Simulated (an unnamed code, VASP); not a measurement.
# Si2Ni: VASP beside the unnamed code, part 2 of 2

One calculation is typed for both programs; each brings its own data sets. How far apart do they land? The cell is taken from a series of runs on this material, whose earlier steps may have relaxed, scaled, displaced or heated it; both programs get it as it stands.

VASP 6.6.1 and the unnamed code.

So far: The structure; VASP: zone-centre phonons, PBEsol.

**3. The unnamed code: zone-centre phonons, PBEsol**

Level of this step: the unnamed code beside VASP: Kohn-Sham DFT, plane waves, PBEsol (unnamed code).

The unnamed code runs on its PAW soft_1 files.

The same cell, functional, mesh and smearing now go to the unnamed code, which takes its cutoff from its data sets.

input.yaml reads:

```yaml
crystal:
  lattice:
    - [0.0, 2.5870019497, 2.8452601813]
    - [2.5870019497, 0.0, 2.8452601813]
    - [2.5870019497, 2.5870019497, 0.0]
  atoms:
    - { symbol: Si, position: [0.25, 0.25, 0.25] }
    - { symbol: Si, position: [0.75, 0.75, 0.75] }
    - { symbol: Ni, position: [0.0, 0.0, 0.0] }
kpoints:
  mp_grid: { grid: [16, 16, 16] }
hamiltonian:
  xc: pbesol
  pseudopotentials: { kind: paw, paw: { folder: soft_1 }, xc_functional: pbe }
scf:
  occupations: { method: methfessel_paxton, width: 0.2 }
output:
  eigenvalues: true
phonons:
  method: dfpt
```

The run is started by

```console
> dft run input.yaml --threads 4 --pin off --max-ram 10240MiB --backend cpu --events-out ev --progress --plain --runs-dir out
```

Numbers of over 12 decimals in the logs are rounded to 6 here.

Log:

```text
zone centre: on kpoints.mp_grid the ground state, and the responses unless they are solved on pairs of k-points, stand on 621 of the mesh's 4096 k-points, reduced under 4 symmetry operations, with k and −k counted as one. Each operation leaves every solved displacement unchanged or reverses it
Engine: dft, x86_64-unknown-linux-gnu
Pseudopotentials: kind: paw
Pseudopotential: Si, paw, valence charge 4, recommended cutoff 420 eV (normal), soft_1/Si.paw
Pseudopotential: Ni, paw, valence charge 18, recommended cutoff 420 eV (normal), soft_1/Ni.paw
Functional definition: PBEsol
  exchange = pbesol_x
  correlation = pbesol_c
Crystal: 3 atoms, lattice volume = 38.084 Å³
Basis set: ecut = 420 eV, 749 PW (Γ), exchange–correlation on 54×54×54 points (8 copies of the dense FFT grid, shifted against one another)
Bands: 17, of which v1, the nominal top of the filled ones, is band 13 counted from 1 (12 counted from 0)
Symmetry: 16 space group operations
k-points: 621 of 4096 (irreducible under 4 space group operations, time reversal used)
Non-local potential: Si, projectors of the file, l = 0: 2, l = 1: 2, l = 2: 1
Non-local potential: Ni, projectors of the file, l = 0: 3, l = 1: 2, l = 2: 3, l = 3: 1
PAW form: soft (Blöchl's): semilocal exchange-correlation on the pseudo side does not see the compensation charge
PAW frozen core: Si, regenerated for the run's functional, and the local potential with it (the file was generated under x = pbe(κ = 0.804, μ = 0.219515), c = pbe(β = 0.066725))
PAW frozen core: Ni, regenerated for the run's functional, and the local potential with it (the file was generated under x = pbe(κ = 0.804, μ = 0.219515), c = pbe(β = 0.066725))
PAW one-centre angular grid: Si, 110 points (default); XC on 64 Gauss nodes
PAW one-centre angular grid: Ni, 590 points (default); XC on 64 Gauss nodes
Initial density: superposition of atomic densities (chi_scale 0.1, normalization cell, long waves kept (reshape's long-wave potential 0.00 eV rms))
Initial wavefunctions: pseudopotential atomic-orbital guess
Functional: x = pbesol(κ = 0.804, μ = 0.123457), c = pbesol(β = 0.046)
SCF iter   1: F=—  HF=-7050.074588 eV  |F-HF|=—  |Δ(HF+E_count)|=         —  Δρ=8.10e-2  dr2=3.37e0  ethr=3.10e-3  ⟨swp⟩=5.3  Hψ=54021  notcnv=0
preconditioner: auto → Kerker (q_TF=auto, 2.560 Å⁻¹)  [metal: Δε(μ)=0.020 eV  Ē_g=9.020 eV  σ=0.200 eV  W_gap=0.08  n_scr=14 (ndim 8)  ℏωp=25.5 eV  f_vac=0.000  D(μ)=0.72/eV (n_scr^D=0)]
SCF iter   2: F=—  HF=-7049.597201 eV  |F-HF|=—  |Δ(HF+E_count)|=   4.77e-1  S|Δr|=    0.00e0  Δρ=3.93e-2  dr2=1.02e0  ethr=3.10e-3  ⟨swp⟩=2.0  Hψ=17844  notcnv=0  defer=9
SCF iter   3: F=—  HF=-7049.295514 eV  |F-HF|=—  |Δ(HF+E_count)|=   3.02e-1  S|Δr|=    0.00e0  Δρ=2.29e-2  dr2=2.06e-1  ethr=3.10e-3  ⟨swp⟩=2.8  Hψ=19979  notcnv=0  defer=9
SCF iter   4: F=—  HF=-7049.263251 eV  |F-HF|=—  |Δ(HF+E_count)|=   3.23e-2  S|Δr|=    0.00e0  Δρ=8.85e-3  dr2=2.23e-2  ethr=7.92e-4  ⟨swp⟩=2.0  Hψ=17467  notcnv=0  defer=8
SCF iter   5: F=—  HF=-7049.262943 eV  |F-HF|=—  |Δ(HF+E_count)|=   3.08e-4  S|Δr|=    0.00e0  Δρ=3.76e-3  dr2=5.01e-3  ethr=8.56e-5  ⟨swp⟩=1.9  Hψ=15330  notcnv=0  defer=7
SCF iter   6: F=—  HF=-7049.262744 eV  |F-HF|=—  |Δ(HF+E_count)|=   1.99e-4  S|Δr|=    0.00e0  Δρ=1.81e-3  dr2=1.21e-3  ethr=1.93e-5  ⟨swp⟩=1.0  Hψ=10567  notcnv=0  defer=7
SCF iter   7: F=—  HF=-7049.262653 eV  |F-HF|=—  |Δ(HF+E_count)|=   9.11e-5  S|Δr|=    0.00e0  Δρ=2.00e-4  dr2=1.93e-5  ethr=4.66e-6  ⟨swp⟩=1.1  Hψ=10799  notcnv=0  defer=7
SCF iter   8: F=—  HF=-7049.262652 eV  |F-HF|=—  |Δ(HF+E_count)|=   6.38e-7  S|Δr|=    0.00e0  Δρ=2.88e-5  dr2=3.31e-7  ethr=7.41e-8  ⟨swp⟩=2.3  Hψ=15698  notcnv=0  defer=7
SCF iter   9: F=—  HF=-7049.262668 eV  |F-HF|=—  |Δ(HF+E_count)|=   1.61e-5  S|Δr|=    0.00e0  Δρ=5.50e-6  dr2=9.01e-9  ethr=1.27e-9  ⟨swp⟩=2.1  Hψ=16497  notcnv=0  defer=7
SCF iter  10: F=—  HF=-7049.262668 eV  |F-HF|=—  |Δ(HF+E_count)|=  2.15e-10  S|Δr|=    0.00e0  Δρ=1.23e-6  dr2=4.60e-10  ethr=3.46e-11  ⟨swp⟩=2.7  Hψ=17580  notcnv=0  defer=7
SCF iter  11: F=—  HF=-7049.262668 eV  |F-HF|=—  |Δ(HF+E_count)|=  4.00e-11  S|Δr|=    0.00e0  Δρ=4.43e-7  dr2=6.00e-11  ethr=1.77e-12  ⟨swp⟩=2.1  Hψ=16008  notcnv=0  defer=7
SCF iter  12: F=-7049.262668 eV  HF=-7049.262668 eV  |F-HF|=1.82e-12  |Δ(HF+E_count)|=  3.64e-12  S|Δr|=    0.00e0  Δρ=4.57e-8  dr2=6.21e-13  ethr=1.00e-12  ⟨swp⟩=5.7  Hψ=44904  notcnv=0
the search or the solves at the SCF's close seem to have found levels that the self-consistency loop had missed (the run counts 2). By its estimate they hold under 1e-12 electrons; where the run keeps them, the occupations were computed again with them
SCF 1 converged in 12 iterations: F = -7049.262668 eV  dr2 = 6.21e-13
  greatest PAW one-centre occupation: 1.000 electrons in one spin orbital (limit 2), on the Ni atom at site 2 (counted from 0), in its partial waves of l = 1
DFPT response loops at Γ: preconditioner auto → Kerker (q_TF=auto, 2.560 Å⁻¹) (partly filled bands, converged f_vac=0.000); β = 1.00, the filter's whole step (`scf.mixing.beta` (0.50) is not read by the response loops under this deck's `scf.mixing.preconditioner`; to damp them name `kerker` or `kerker_dos`, under which they read `scf.mixing.beta`, and type it under 1.00, their step now; both keys bind the ground state too); Broyden in place of MSR1
SCF converged after 12 iterations
Stability not checked: this state was not tested for a lower state beside it, because cold or Methfessel-Paxton smearing, or corrected tetrahedra, fill the levels in a way that the test cannot read (fill_not_monotonic; see scf.lower_state_search)
Free energy (F): -7049.262668 eV
Harris-Foulkes:  -7049.262668 eV  (|F-HF|=1.82e-12)
Internal energy: -7049.262936 eV  (E = F + TS)
E sigma→0 (E₀):  -7049.262735 eV
Entropy (-TS):   0.000267 eV (0.089 meV/atom)
Fermi energy:    13.726412 eV
--- Per-component energies (eV) ---
  E_band       = -335.278637
  E_kinetic    = 432.079368
  E_local      = -4154.717937  (includes V_loc(G=0)·N_el)
  E_nonlocal   = -75.058913
  E_hartree    = 2152.790593
  E_xc         = -229.331022
  E_vxc        = -248.123406  (∫ρ·V_xc dr)
  E_paw        = -2614.490776  (= ΣΔE_a)
  E_vpaw       = -595.039823  (= ΣTr[D̂ρ^β])
  E_aug_tail   = 0.000855  (compensation charges beyond the density's cutoff)
  E_ewald      = -2560.795515
  E_core_change = 0.260411  (= ΣΔE_core)
  E_smearing   = 0.000267  (= −TS)
  E_closure    = 0.000000  (closes the sum)
  Σ components = -7049.262668   (vs F -7049.262668, Δ=0.00e0)
--- Band table (eV; the first three rows and the last of 621) ---
  k-point 0: bands = [... 9 lower, 10.2027, 13.8217, 15.0300, 15.1214, 15.1214, 16.2772, 16.2772, 16.3613]
  k-point 1: bands = [... 9 lower, 10.1896, 13.6273, 14.4106, 14.9212, 15.3427, 15.8426, 16.5216, 16.8148]
  k-point 2: bands = [... 9 lower, 10.1553, 12.7933, 14.3466, 14.5401, 14.7206, 15.8693, 16.9557, 17.3977]
  k-point 620: bands = [... 9 lower, 9.8993, 9.8993, 9.9006, 10.5273, 13.8868, 15.3477, 21.3979, 22.5118]
--- Phonons (Γ-DFPT): 4 representative perturbations + reference, on 621 of 4096 k-points (Σ response iterations 12) ---
  k mesh reduced under 4 symmetry operations, with k and −k counted as one. Each operation leaves every solved displacement unchanged or reverses it
  ASR residual: 1.999e-5 → 0.000e0 eV/Å²; symmetrization residual: 1.451e-6 eV/Å²
  ASR residual per site (eV/Å²): 5.80e-6 5.80e-6 2.00e-5
  Γ frequencies (cm⁻¹): 0.00 0.00 0.00 293.46 320.01 320.01 335.08 383.31 383.31
  non-analytic LO–TO correction: not included (Born effective charges unavailable; polar crystals: no LO–TO splitting at Γ)
```

The job ended after 2.4 min (4 threads of Intel Xeon at 2.50GHz (Skylake/Cascade Lake), shared host; peak memory 1.4 GiB).

**4. Differences**

Known differences besides the potentials themselves: the data sets hold 26 valence electrons in the unnamed code (on its PAW soft_1 files) and 18 in VASP; the cutoff is 420 eV in the unnamed code and 600 eV in VASP; the unnamed code makes its cores anew for this functional, VASP keeps those of its PBE data sets. Total energies have different zeros and are not compared.

Compared:

| quantity | unnamed code | VASP | difference |
| --- | --- | --- | --- |
| optical mode 1 (cm⁻¹) | 293.5 | 292.8 | +0.22 % |
| optical mode 2 to 3 (cm⁻¹) | 320.0 | 320.7 | -0.23 % |
| optical mode 4 (cm⁻¹) | 335.1 | 336.5 | -0.42 % |
| optical mode 5 to 6 (cm⁻¹) | 383.3 | 383.1 | +0.05 % |

Modes are paired by rising frequency, not by their patterns, so a pair may set unlike modes beside each other; they are those without the splitting of longitudinal modes.

**5. What came out**

```json
{
 "r.m.s. difference of the optical zone-centre modes, each program's sorted by frequency (zone-centre phonons, PBEsol)": "0.77 cm⁻¹"
}
```

**Reading.** The r.m.s. difference of the optical zone-centre modes, each program's sorted by frequency is 0.77 cm⁻¹ (zone-centre phonons, PBEsol). The data sets hold unlike numbers of valence electrons (26 in the unnamed code and 18 in VASP), so part of the differences may come from the potentials. Such differences can come from data sets, numerical settings and the points named under the comparisons, not from the functional's error against experiment.

[Lines on the potential files, build, host, timing and source positions are cut from VASP's logs without a mark.]

[Logs are printed without paths, hosts, clocks, repeated set-up lines and the standing remarks that a program may print on its own settings, such as how far it seeks lower states.]

[Hosts, paths, dates, database ids (printed as entryN), source tags and the programs' standing remarks are cut or masked in the printed files.]

[VASP runs that did not converge can be left out without a line of their own.]
